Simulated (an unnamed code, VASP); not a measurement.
## Cross-check of HfS2 between VASP and the unnamed code

One calculation is typed for both programs; each brings its own data sets. How far apart do they land? The cell is taken from a series of runs on this material, whose earlier steps may have relaxed, scaled, displaced or heated it; both programs get it as it stands.

Program: the unnamed code. Level of theory: plane waves, with VASP 6.6.1 beside it; PBE with D3(BJ). Results are calculated unless marked as measured.

## Step 1: The structure

The structure is trigonal, space group P-3m1 (No. 164). Conventional cell: a = 3.606 Å, b = 3.606 Å, c = 5.768 Å, α = 90.00°, β = 90.00°, γ = 120.00°. Nearest to S lie 3 Hf at 2.54 Å. Nearest to Hf lie 6 S at 2.54 Å. Farther neighbours and most contacts between anions are not listed.

Coordinates:

```xyz
3
Lattice="3.6060 0.0000 0.0000 -1.8030 3.1229 0.0000 0.0000 0.0000 5.7679" Properties=species:S:1:pos:R:3 pbc="T T T"
S     1.8030    1.0410    4.3112
S     0.0000    2.0819    1.4567
Hf    0.0000    0.0000    0.0000
```

## Step 2: VASP: zone-centre phonons, PBE with D3(BJ)

Second derivatives magnify differences that forces hide, and they need a tight electronic threshold.

Lines of VASP's logs that name or quote its potential files are left out.

The input, INCAR:

```
SYSTEM = HfS2
PREC = Accurate
ENCUT = 500
EDIFF = 1E-08
NELM = 120
ISMEAR = -1
SIGMA = 0.03
LREAL = .FALSE.
ALGO = Normal
GGA = PE
IVDW = 12
NELECT = 21.993505
NBANDS = 16
LASPH = .TRUE.
LORBIT = 11
LWAVE = .FALSE.
LCHARG = .FALSE.
ISIF = 2
IBRION = 6
NFREE = 2
POTIM = 0.015
NSW = 1
GGA_COMPAT = .FALSE.
KPAR = 2
```

The input, POSCAR:

```
HfS2
1.0
    3.6060425557      0.0000000000      0.0000000000
   -1.8030212779      3.1229244604      0.0000000000
    0.0000000000      0.0000000000      5.7679269641
S Hf
2 1
Direct
    0.6666666667      0.3333333333      0.7474483253
    0.3333333333      0.6666666667      0.2525516747
    0.0000000000      0.0000000000      0.0000000000
```

The input, KPOINTS:

```
Automatic mesh
0
Gamma
26 26 12
0 0 0
```

PAW data sets: S and Hf_pv (PBE family, release 64).

Command:

```sh
mpirun -np 2 vasp_std
```

Numbers of over 12 decimals in the logs are rounded to 6 here.

Log:

```text
[banner, memory and clock lines left out]
running    2 mpi-ranks, on    1 nodes
 distrk:  each k-point on    1 cores,    2 groups
 distr:  one band on    1 cores,    1 groups

 POSCAR found type information on POSCAR S Hf
 POSCAR found :  2 types and       3 ions
 LDA part: xc-table for (Slater+PW92), standard interpolation
 POSCAR, INCAR and KPOINTS ok, starting setup
 FFT: planning ... GRIDC
 FFT: planning ... GRID_SOFT
 FFT: planning ... GRID
 WAVECAR not read
 entering main loop
       N       E                     dE             d eps       ncg     rms          rms(c)
DAV:   1     0.903057909686E+02    0.90306E+02   -0.10348E+04 24688   0.113E+03
DAV:   2    -0.197775679434E+02   -0.11008E+03   -0.10760E+03 32944   0.246E+02
DAV:   3    -0.245959738675E+02   -0.48184E+01   -0.48084E+01 34280   0.469E+01
DAV:   4    -0.246507984498E+02   -0.54825E-01   -0.54791E-01 33632   0.575E+00
DAV:   5    -0.246519924292E+02   -0.11940E-02   -0.11939E-02 34848   0.777E-01BRMIX: very serious problems
 the old and the new charge density differ
 old charge density:    22.00000 new   21.99351
BRMIX: very serious problems
 the old and the new charge density differ
 old charge density:    22.00000 new   21.99351
    0.499E+01
DAV:   6    -0.229876647401E+02    0.16643E+01   -0.51848E+00 30912   0.111E+01    0.373E+01
DAV:   7    -0.229447825097E+02    0.42882E-01   -0.16753E+00 34728   0.782E+00    0.332E+00
DAV:   8    -0.228924536861E+02    0.52329E-01   -0.24181E-01 30576   0.301E+00    0.176E+00
DAV:   9    -0.228888187512E+02    0.36349E-02   -0.29661E-02 34560   0.105E+00    0.699E-01
DAV:  10    -0.228889652798E+02   -0.14653E-03   -0.28425E-03 30880   0.309E-01    0.299E-01
DAV:  11    -0.228890388218E+02   -0.73542E-04   -0.21109E-04 33784   0.101E-01    0.290E-01
DAV:  12    -0.228890193764E+02    0.19445E-04   -0.68231E-05 31056   0.460E-02    0.403E-02
DAV:  13    -0.228890211425E+02   -0.17661E-05   -0.67346E-06 34864   0.167E-02    0.565E-03
DAV:  14    -0.228890213107E+02   -0.16815E-06   -0.38044E-07 33752   0.401E-03    0.453E-03
DAV:  15    -0.228890213388E+02   -0.28139E-07   -0.10420E-07 34568   0.199E-03    0.182E-03
DAV:  16    -0.228890213538E+02   -0.14993E-07   -0.12039E-08 26120   0.701E-04    0.129E-03
DAV:  17    -0.228890213538E+02   -0.40927E-11   -0.13707E-09 17784   0.249E-04
   1 F= -.23911295E+02 E0= -.23911117E+02  d E =-.356495E-03
[... from here on, the cycles between the ionic steps are left out ...]
   2 F= -.23910752E+02 E0= -.23910574E+02  d E =-.356504E-03
   3 F= -.23910752E+02 E0= -.23910574E+02  d E =-.356504E-03
   4 F= -.23911137E+02 E0= -.23910953E+02  d E =-.366854E-03
   5 F= -.23909094E+02 E0= -.23908920E+02  d E =-.347001E-03
   6 F= -.23910858E+02 E0= -.23910680E+02  d E =-.356499E-03
   7 F= -.23910858E+02 E0= -.23910680E+02  d E =-.356499E-03
   8 F= -.23909478E+02 E0= -.23909299E+02  d E =-.357239E-03
 Finite differences progress:
  Degree of freedom:   4/  4
  Displacement:        1/  2
  Total:               7/  8
 bond charge predicted
       N       E                     dE             d eps       ncg     rms          rms(c)
DAV:   1    -0.228741962962E+02    0.13006E-01   -0.26948E+00 24640   0.132E+01    0.967E-01
DAV:   2    -0.228872924076E+02   -0.13096E-01   -0.15342E-01 31096   0.284E+00    0.420E-01
DAV:   3    -0.228873107414E+02   -0.18334E-04   -0.22304E-03 32720   0.414E-01    0.238E-01
DAV:   4    -0.228872121503E+02    0.98591E-04   -0.36450E-04 35104   0.113E-01    0.130E-01
DAV:   5    -0.228872002277E+02    0.11923E-04   -0.10812E-04 31656   0.774E-02    0.692E-02
DAV:   6    -0.228872016415E+02   -0.14138E-05   -0.90922E-06 35320   0.223E-02    0.407E-02
DAV:   7    -0.228872024174E+02   -0.77589E-06   -0.11297E-05 27648   0.176E-02    0.139E-02
DAV:   8    -0.228872021623E+02    0.25506E-06   -0.12367E-06 31784   0.668E-03    0.897E-03
DAV:   9    -0.228872021646E+02   -0.23138E-08   -0.32905E-07 32200   0.303E-03    0.266E-03
DAV:  10    -0.228872021766E+02   -0.11951E-07   -0.15145E-08 26696   0.842E-04    0.215E-03
DAV:  11    -0.228872021729E+02    0.37373E-08   -0.57212E-09 16552   0.516E-04
   9 F= -.23909478E+02 E0= -.23909299E+02  d E =-.357239E-03
 Finite differences progress:
  Degree of freedom:   4/  4
  Displacement:        2/  2
  Total:               8/  8
```

From OUTCAR (step 2):

```text
NELECT = 21.993505

 ion  position               nearest neighbor table
   1  0.667  0.333  0.747-   3 2.54   3 2.54   3 2.54
   2  0.333  0.667  0.253-   3 2.54   3 2.54   3 2.54
   3  0.000  0.000  0.000-   1 2.54   2 2.54   1 2.54   2 2.54   1 2.54   2 2.54

  LATTYP: Found a hexagonal cell.
 ALAT       =     3.6060425557
 C/A-ratio  =     1.5995171646

 Subroutine GETGRP returns: Found 12 space group operations
 (whereof 12 operations were pure point group operations)

The static configuration has the point symmetry D_3d.

 Found    770 irreducible k-points:

   k-points           NKPTS =    770   k-points in BZ     NKDIM =    770   number of bands    NBANDS=     16

   dimension x,y,z NGX =    28 NGY =   28 NGZ =   42
   dimension x,y,z NGXF=    56 NGYF=   56 NGZF=   84

   ENCUT  =  500.0 eV  36.75 Ry    6.06 a.u.   6.57  6.57 10.52*2*pi/ulx,y,z

 k-points in reciprocal lattice and weights: Automatic mesh
   0.00000000  0.00000000  0.00000000       0.000
   0.03846154  0.00000000  0.00000000       0.001
   0.07692308  0.00000000  0.00000000       0.001
   0.11538462  0.00000000  0.00000000       0.001
   0.15384615  0.00000000  0.00000000       0.001
   0.19230769  0.00000000  0.00000000       0.001
   0.23076923  0.00000000  0.00000000       0.001
   0.26923077  0.00000000  0.00000000       0.001
   0.30769231  0.00000000  0.00000000       0.001
[...]
0.30769231  0.30769231  0.50000000       0.001
   0.34615385  0.30769231  0.50000000       0.001

 Edisp (eV)   -1.02228

 average (electrostatic) potential at core
       1 -86.9700       2 -86.9011       3 -38.9118

 E-fermi :   3.6869

 k-point     1 :       0.0000    0.0000    0.0000
  band No.  band energies     occupation
    ...
      7       0.8417      2.00000
      8       0.8417      2.00000
      9       3.5424      1.98398
     10       3.5424      1.98398
     11       3.7097      0.63805
     12       5.5930      0.00000
     13       5.5930      0.00000
     14       6.1378      0.00000
     15       8.9007      0.00000
     16       8.9007      0.00000

 k-point     2 :       0.0385    0.0000    0.0000
  band No.  band energies     occupation
    ...
      7       0.8192      2.00000
      8       0.8511      2.00000
      9       3.4116      1.99979
     10       3.4918      1.99701
     11       3.7104      0.62706
     12       5.6105      0.00000
     13       5.6515      0.00000
     14       6.1618      0.00000
     15       8.7791      0.00000
     16       8.8984      0.00000

 k-point     3 :       0.0769    0.0000    0.0000
  band No.  band energies     occupation
    ...
      7       0.7575      2.00000
      8       0.8785      2.00000
      9       3.0712      2.00000
     10       3.3584      1.99996
     11       3.7032      0.73477
     12       5.6175      0.00000
     13       5.8073      0.00000
     14       6.2438      0.00000
     15       8.6376      0.00000
     16       8.8966      0.00000

 Edisp (eV)   -1.02228

  Total      -0.31406    -0.31406    -0.31385     0.00000    -0.00000     0.00000
  in kB      -7.74667    -7.74667    -7.74145     0.00000    -0.00000     0.00000
  external pressure =       -7.74 kB  Pullay stress =        0.00 kB

  energy-cutoff  :      500.00
  volume of cell :       64.95
      direct lattice vectors                 reciprocal lattice vectors
     3.606042556  0.000000000  0.000000000     0.277312312  0.160106338  0.000000000
    -1.803021278  3.122924460  0.000000000     0.000000000  0.320212677  0.000000000
     0.000000000  0.000000000  5.767926964     0.000000000  0.000000000  0.173372514

 POSITION                                       TOTAL-FORCE (eV/Angst)
 -----------------------------------------------------------------------------------
      1.80302      1.04097      4.31123        -0.000000      0.000000     -0.053968
     -0.00000      2.08195      1.45670         0.000000     -0.000000     -0.188341
      0.00000      0.00000     -0.01500        -0.000000      0.000000      0.242309
 -----------------------------------------------------------------------------------
    total drift:                                0.000000      0.000000      0.000041

  FREE ENERGIE OF THE ION-ELECTRON SYSTEM (eV)
  ---------------------------------------------------
  free  energy   TOTEN  =       -23.9094776021 eV

  energy  without entropy=      -23.9091203636  energy(sigma->0) =      -23.90929898

 Eigenvectors and eigenvalues of the dynamical matrix
 ----------------------------------------------------

   1 f  =    9.917468 THz    62.313291 2PiTHz  330.811136 cm-1    41.015335 meV
             X         Y         Z           dx          dy          dz
      1.803021  1.040975  4.311227     0.000000    0.000000    0.707107
     -0.000000  2.081950  1.456700    -0.000000   -0.000000   -0.707107
      0.000000  0.000000  0.000000    -0.000000    0.000000    0.000000

   2 f  =    9.145827 THz    57.464925 2PiTHz  305.071948 cm-1    37.824084 meV
             X         Y         Z           dx          dy          dz
      1.803021  1.040975  4.311227     0.000000    0.000000    0.606454
     -0.000000  2.081950  1.456700     0.000000    0.000000    0.606454
      0.000000  0.000000  0.000000    -0.000000   -0.000000   -0.514225

   3 f  =    7.669478 THz    48.188753 2PiTHz  255.826255 cm-1    31.718399 meV
             X         Y         Z           dx          dy          dz
      1.803021  1.040975  4.311227     0.322216   -0.629426    0.000000
     -0.000000  2.081950  1.456700    -0.322216    0.629426   -0.000000
      0.000000  0.000000  0.000000     0.000000   -0.000000    0.000000

   4 f  =    7.669478 THz    48.188753 2PiTHz  255.826255 cm-1    31.718399 meV
             X         Y         Z           dx          dy          dz
      1.803021  1.040975  4.311227    -0.629426   -0.322216    0.000000
     -0.000000  2.081950  1.456700     0.629426    0.322216   -0.000000
      0.000000  0.000000  0.000000     0.000000    0.000000   -0.000000

   5 f  =    4.483599 THz    28.171284 2PiTHz  149.556768 cm-1    18.542668 meV
             X         Y         Z           dx          dy          dz
      1.803021  1.040975  4.311227     0.276302   -0.539724   -0.000000
     -0.000000  2.081950  1.456700     0.276302   -0.539724   -0.000000
      0.000000  0.000000  0.000000    -0.234453    0.457976   -0.000000

   6 f  =    4.483599 THz    28.171284 2PiTHz  149.556768 cm-1    18.542668 meV
             X         Y         Z           dx          dy          dz
      1.803021  1.040975  4.311227     0.539724    0.276302    0.000000
     -0.000000  2.081950  1.456700     0.539724    0.276302   -0.000000
      0.000000  0.000000  0.000000    -0.457976   -0.234453    0.000000

   7 f/i=    0.001024 THz     0.006432 2PiTHz    0.034147 cm-1     0.004234 meV
             X         Y         Z           dx          dy          dz
      1.803021  1.040975  4.311227     0.000000   -0.000000    0.363612
     -0.000000  2.081950  1.456700     0.000000   -0.000000    0.363612
      0.000000  0.000000  0.000000     0.000000   -0.000000    0.857655

   8 f/i=    0.001940 THz     0.012192 2PiTHz    0.064728 cm-1     0.008025 meV
             X         Y         Z           dx          dy          dz
      1.803021  1.040975  4.311227    -0.362934    0.025183    0.000000
     -0.000000  2.081950  1.456700    -0.362934    0.025183    0.000000
      0.000000  0.000000  0.000000    -0.855433    0.059357    0.000000

   9 f/i=    0.001940 THz     0.012192 2PiTHz    0.064728 cm-1     0.008025 meV
             X         Y         Z           dx          dy          dz
      1.803021  1.040975  4.311227     0.025183    0.362934    0.000000
     -0.000000  2.081950  1.456700     0.025183    0.362934    0.000000
      0.000000  0.000000  0.000000     0.059357    0.855433    0.000000

 ELASTIC MODULI CONTR FROM IONIC RELAXATION (kBar)
 Direction    XX          YY          ZZ          XY          YZ          ZX
 --------------------------------------------------------------------------------
 XX        -461.6914   -302.6655   -621.3865      0.0000    240.7184     -0.0000
 YY        -302.6655   -461.6914   -621.3865      0.0000   -240.7184      0.0000
 ZZ        -621.3865   -621.3865  -1010.3164      0.0000     -0.0000     -0.0000
 XY           0.0000      0.0000      0.0000    -79.5130      0.0000    240.7182
 YZ         240.7184   -240.7184     -0.0000      0.0000   -728.7533      0.0000
 ZX          -0.0000      0.0000     -0.0000    240.7182      0.0000   -728.7522
 --------------------------------------------------------------------------------

 total charge
# of ion       s       p       d       tot
------------------------------------------
    1        1.343   2.428   0.000   3.771
    2        1.343   2.428   0.000   3.771
    3        0.311   6.532   1.448   8.291
--------------------------------------------------
tot          2.998  11.387   1.448  15.833

[... 3 further parts left out ...]
```

CONTCAR:

```
HfS2
   1.00000000000000
     3.6060425557000002    0.0000000000000000    0.0000000000000000
    -1.8030212779000001    3.1229244604000002    0.0000000000000000
     0.0000000000000000    0.0000000000000000    5.7679269640999999
  S               Hf
     2     1
Direct
     0.6666666667000030    0.3333333332999970    0.7474483252999988
     0.3333333332999970    0.6666666667000030    0.2525516747000012
     0.0000000000000000    0.0000000000000000   -0.0026005877143315
```

The cell is charged against a uniform background. The last energy, forces, stress and levels in OUTCAR belong to the last displaced cell, not to the cell of POSCAR. Harder data sets than Hf_pv exist (the GW ones), and pressures, volumes and forces can shift noticeably with them.

Levels, forces or a CONTCAR printed for this step are those of its last displaced cell, not of the structure at rest.

[end of part 1 of 2]

[Lines on the potential files, build, host, timing and source positions are cut from VASP's logs without a mark.]

[Logs are printed without paths, hosts, clocks, repeated set-up lines and the standing remarks that a program may print on its own settings, such as how far it seeks lower states.]

[Hosts, paths, dates, database ids (printed as entryN), source tags and the programs' standing remarks are cut or masked in the printed files.]

[VASP runs that did not converge can be left out without a line of their own.]
